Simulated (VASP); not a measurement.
# LaS (Fm-3m) in VASP: relaxation of cell and atoms with PBEsol

Aim: the relaxation of cell and atoms of LaS with PBEsol.

Program: VASP 6.6.1. These are calculated values, not measurements. Logs are shortened: lines on timing, memory, paths and dates and some standing lists are left out, and cuts for length are marked.

## 1. The cell of the first run

Symmetry: Fm-3m, No. 225, cubic system. Conventional cell: a = 5.883 Å, b = 5.883 Å, c = 5.883 Å, α = 90.00°, β = 90.00°, γ = 90.00°. Within 3.9 Å of La (site symmetry m-3m) lie 6 S at 2.94 Å. Within 3.9 Å of S (site symmetry m-3m) lie 6 La at 2.94 Å.

## 2. Relaxation of cell and atoms, PBEsol

Input file INCAR:

```
PREC = Accurate
ENCUT = 500
EDIFF = 1E-7
ISMEAR = 0
SIGMA = 0.1
LREAL = False
LASPH = True
NELM = 200
ALGO = Normal
ISIF = 3
LWAVE = False
LCHARG = False
GGA = PS
IBRION = 2
NSW = 100
EDIFFG = -0.002
GGA_COMPAT = False
NELMIN = 4
LMAXMIX = 6
```

Input file KPOINTS:

```
Automatic mesh
0
Gamma
  12 12 12
```

Input file POSCAR:

```
LaS
1.0
    0.0000000000      2.9415976300      2.9415976300
    2.9415976300      0.0000000000      2.9415976300
    2.9415976300      2.9415976300      0.0000000000
La S
1 1
Direct
    0.0000000000      0.0000000000      0.0000000000
    0.5000000000      0.5000000000      0.5000000000
```

Potentials or basis: VASP PAW PBE potentials, release 64 (La, S).

Launch:

```bash
cat potpaw_PBE.64/La/POTCAR potpaw_PBE.64/S/POTCAR > POTCAR
mpirun -np 1 vasp_std > vasp.out
```

OUTCAR:

```text
PREC = Accurate
   ENCUT = 500
   EDIFF = 1E-7
   ISMEAR = 0
   LREAL = False
   LASPH = True
   NELM = 200
   ISIF = 3
   GGA = PS
   IBRION = 2
   NSW = 100
   EDIFFG = -0.002
   NELMIN = 4

 ion  position               nearest neighbor table
   1  0.000  0.000  0.000-   2 2.94   2 2.94   2 2.94   2 2.94   2 2.94   2 2.94
   2  0.500  0.500  0.500-   1 2.94   1 2.94   1 2.94   1 2.94   1 2.94   1 2.94

  LATTYP: Found a face centered cubic cell.
 ALAT       =     5.8831952600

  Lattice vectors:

 A1 = (   0.0000000000,   2.9415976300,   2.9415976300)
 A2 = (   2.9415976300,   0.0000000000,   2.9415976300)
 A3 = (   2.9415976300,   2.9415976300,   0.0000000000)

Analysis of symmetry for initial positions (statically):
=====================================================================
 Subroutine PRICEL returns:
 Original cell was already a primitive cell.

 Routine SETGRP: Setting up the symmetry group for a
 face centered cubic supercell.

 Subroutine GETGRP returns: Found 48 space group operations
 (whereof 48 operations were pure point group operations)
 out of a pool of 48 trial point group operations.

The static configuration has the point symmetry O_h .

Analysis of symmetry for dynamics (positions and initial velocities):
=====================================================================
 Subroutine PRICEL returns:
 Original cell was already a primitive cell.

 Routine SETGRP: Setting up the symmetry group for a
 face centered cubic supercell.

 Subroutine GETGRP returns: Found 48 space group operations
 (whereof 48 operations were pure point group operations)
 out of a pool of 48 trial point group operations.

The dynamic configuration has the point symmetry O_h .

 Subroutine INISYM returns: Found 48 space group operations
 (whereof 48 operations are pure point group operations),
 and found     1 'primitive' translations

----------------------------------------------------------------------------------------

                                     Primitive cell

  volume of cell :      50.9073

  direct lattice vectors                    reciprocal lattice vectors
     0.000000000  2.941597630  2.941597630    -0.169975660  0.169975660  0.169975660
     2.941597630  0.000000000  2.941597630     0.169975660 -0.169975660  0.169975660
     2.941597630  2.941597630  0.000000000     0.169975660  0.169975660 -0.169975660

  length of vectors
     4.160047263  4.160047263  4.160047263     0.294406480  0.294406480  0.294406480

[... 101 lines left out ...]
  volume/ion in A,a.u.               =      25.45       171.77
  Fermi-wavevector in a.u.,A,eV,Ry     =   1.135790  2.146331 17.551759  1.290018
  Thomas-Fermi vector in A             =   2.272494
   LORBIT       =      0    0 simple, 1 ext, 2 COOP (PROOUT), +10 PAW based schemes
   GGA     = PS    functional components
   LHFCALC =     F    Hartree Fock is set to
   AEXX    =    0.0000 exact exchange contribution
   IVDW    =     0    specifies the selected vdW correction
   LEPSILON=     F    determine dielectric tensor
   LRPA    =     F    only Hartree local field effects (RPA)
 conjugate gradient relaxation of ions
 non-spin polarized calculation
 Gauss-broadening in eV      SIGMA  =   0.10
  energy-cutoff  :      500.00
  volume of cell :       50.91
 maximum number of plane-waves:      1308
   NGX = 15   NGY = 15   NGZ = 15

--------------------------------------- Ionic step        1  -------------------------------------------

 number of electron      16.9999998 magnetization

 Free energy of the ion-electron system (eV)
  ---------------------------------------------------
  ext. energy  EPLUGINS =         0.00000000
  ---------------------------------------------------
  free energy    TOTEN  =       -14.18280027 eV

  energy without entropy =      -14.17797069  energy(sigma->0) =      -14.18038548

------------------------ aborting loop because EDIFF is reached ----------------------------------------

  FORCE on cell =-STRESS in cart. coord.  units (eV):
  Direction    XX          YY          ZZ          XY          YZ          ZX
  --------------------------------------------------------------------------------------
  -------------------------------------------------------------------------------------
  Total       -1.0728815     -1.0728815     -1.0728815      0.0000000      0.0000000      0.0000000
  in kB      -33.7662268    -33.7662268    -33.7662268      0.0000000      0.0000000      0.0000000
  external PRESSURE =     -33.7662268 kB  Pullay stress =       0.0000000 kB
[... 167 lines left out ...]
--------------------------------------- Ionic step        6  -------------------------------------------

 number of electron      16.9999999 magnetization

 Free energy of the ion-electron system (eV)
  ---------------------------------------------------
  ext. energy  EPLUGINS =         0.00000000
  ---------------------------------------------------
  free energy    TOTEN  =       -14.20526464 eV

  energy without entropy =      -14.20075799  energy(sigma->0) =      -14.20301131

 E-fermi :   9.0232     XC(G=0): -10.3584

 val. band max:        8.9808247624   @ k =  -0.1667   0.2500   0.0833
 cond. band min:       9.0260033407   @ k =  -0.3333   0.4167   0.1667
 fundamental gap:      0.0451785782
 Fermi energy:         9.0231880699

 k-point     1 :       0.0000    0.0000    0.0000
  band No.  band energies     occupation
      1     -23.8987      2.00000
      2      -7.4026      2.00000
      3      -7.4026      2.00000
      4      -7.4026      2.00000
      5      -4.8680      2.00000
      6       5.8040      2.00000
      7       5.8040      2.00000
      8       5.8040      2.00000
      9       9.1952      0.01499
     10       9.1952      0.01499
     11       9.1952      0.01499
     12      10.2091      0.00000
[... 331 lines left out ...]
 k-point    24 :      -0.4167    0.1667    0.0000
  band No.  band energies     occupation
      1     -23.8017      2.00000
      2      -8.6148      2.00000
      3      -7.6500      2.00000
      4      -7.5020      2.00000
      5      -3.5037      2.00000
      6       3.6060      2.00000
      7       4.3966      2.00000
      8       4.6985      2.00000
      9      10.0369      0.00000
     10      10.4002      0.00000
     11      10.6497      0.00000
     12      10.9916      0.00000

 [... further k-points ...]

------------------------ aborting loop because EDIFF is reached ----------------------------------------

  FORCE on cell =-STRESS in cart. coord.  units (eV):
  Direction    XX          YY          ZZ          XY          YZ          ZX
  --------------------------------------------------------------------------------------
  -------------------------------------------------------------------------------------
  Total        0.0002827      0.0002827      0.0002827      0.0000000     -0.0000000      0.0000000
  in kB        0.0092709      0.0092709      0.0092709      0.0000000     -0.0000000      0.0000000
  external PRESSURE =       0.0092709 kB  Pullay stress =       0.0000000 kB
[... 17 lines left out ...]
  FREE ENERGIE OF THE ION-ELECTRON SYSTEM (eV)
  ---------------------------------------------------
  free  energy   TOTEN  =       -14.2052646368 eV

  energy  without entropy=      -14.2007579913  energy(sigma->0) =      -14.20301131

 reached required accuracy - stopping structural energy minimisation
```

OSZICAR:

```text
N       E                     dE             d eps       ncg     rms          rms(c)
DAV:   1     0.151488937834E+03    0.15149E+03   -0.60253E+03  1744   0.178E+03
DAV:   2     0.258999453884E+01   -0.14890E+03   -0.14627E+03  2544   0.264E+02
[... 66 lines left out ...]
DAV:   1    -0.142052848610E+02   -0.23521E-04   -0.63006E-04  2204   0.279E-01    0.276E-02
DAV:   2    -0.142052680445E+02    0.16817E-04   -0.55943E-05  3220   0.121E-01    0.110E-02
DAV:   3    -0.142052637726E+02    0.42719E-05   -0.21113E-05  2840   0.486E-02    0.503E-03
DAV:   4    -0.142052641181E+02   -0.34555E-06   -0.95906E-07  3096   0.100E-02    0.247E-03
DAV:   5    -0.142052645212E+02   -0.40301E-06   -0.17480E-07  1740   0.382E-03    0.110E-03
DAV:   6    -0.142052647160E+02   -0.19488E-06   -0.71671E-08  1668   0.461E-03    0.481E-04
DAV:   7    -0.142052646368E+02    0.79251E-07   -0.18393E-08  1048   0.349E-03
   6 F= -.14205265E+02 E0= -.14203011E+02  d E =-.477562E-05
```

CONTCAR:

```text
LaS
   1.00000000000000
     0.0000000000000000    2.9015243608004688    2.9015243608004688
     2.9015243608004688   -0.0000000000000000    2.9015243608004688
     2.9015243608004688    2.9015243608004688   -0.0000000000000000
  La              S
     1     1
Direct
     1.0000000000000000    1.0000000000000000    0.0000000000000000
     0.5000000000000000    0.5000000000000000    0.5000000000000000

  0.00000000E+00  0.00000000E+00  0.00000000E+00
  0.00000000E+00  0.00000000E+00  0.00000000E+00
```

It used 300 s of CPU time on 1 thread of Intel Xeon 8481C, on a shared host.

Results:

```yaml
Free_energy: -14.2053 eV
Relaxed_volume: 24.43 Å³/atom
Relaxed_cell: a = 4.103 Å, b = 4.103 Å, c = 4.103 Å, α = 60.00°, β = 60.00°, γ = 60.00°
Space_group_after_relaxing_to_0.1_Å: Fm-3m (No. 225)
Energy_gained_by_relaxing: 11.2 meV/atom
Ionic_steps: 6
Pressure_after_relaxing: 0.0 GPa
Band_gap_on_the_k_mesh: zero (an odd number of electrons rules out a gap without spin polarisation)
```

The path:
```
step  energy change (eV)  largest force (eV/Å)  pressure (GPa)  volume (Å³)
   1              0.0000                0.0000           -3.38        50.91
   2             -0.0025                0.0000            3.68        47.06
   3             -0.0225                0.0000           -0.02        48.87
   4             -0.0225                0.0000            0.05        48.83
   5             -0.0225                0.0000           -0.04        48.88
   6             -0.0225                0.0000            0.00        48.85
```

Final structure:
```cif
data_structure
_symmetry_space_group_name_H-M 'P 1'
_symmetry_Int_Tables_number 1
_cell_length_a 4.1034
_cell_length_b 4.1034
_cell_length_c 4.1034
_cell_angle_alpha 60.000
_cell_angle_beta 60.000
_cell_angle_gamma 60.000
_cell_volume 48.85
loop_
_atom_site_label
_atom_site_type_symbol
_atom_site_fract_x
_atom_site_fract_y
_atom_site_fract_z
_atom_site_occupancy
La1 La 0.00000 0.00000 0.00000 1
S1 S 0.50000 0.50000 0.50000 1
```

Levels at points of the mesh, in eV from the Fermi level:
```tsv
k point	band 4	band 5	band 6	band 7	band 8	band 9	band 10	band 11	band 12
(0.00, 0.00, 0.00)	-16.43	-13.89	-3.22	-3.22	-3.22	0.17	0.17	0.17	1.19
(0.50, 0.00, 0.00)	-16.49	-12.22	-5.82	-4.78	-4.78	1.24	1.68	1.68	2.07
(0.50, 0.50, 0.00)	-16.73	-13.79	-3.58	-3.24	-3.24	-1.96	1.89	1.90	2.04
```

Caveat: the PAW data sets were made with another functional, which shifts forces and pressure a little; spin-orbit coupling is left out, which moves the levels of the heavy elements; an odd number of electrons without spin polarisation forces a metal; a magnetic or distorted state may lie lower.

The gap in the log of VASP goes by the Fermi energy; the results here count the filled bands.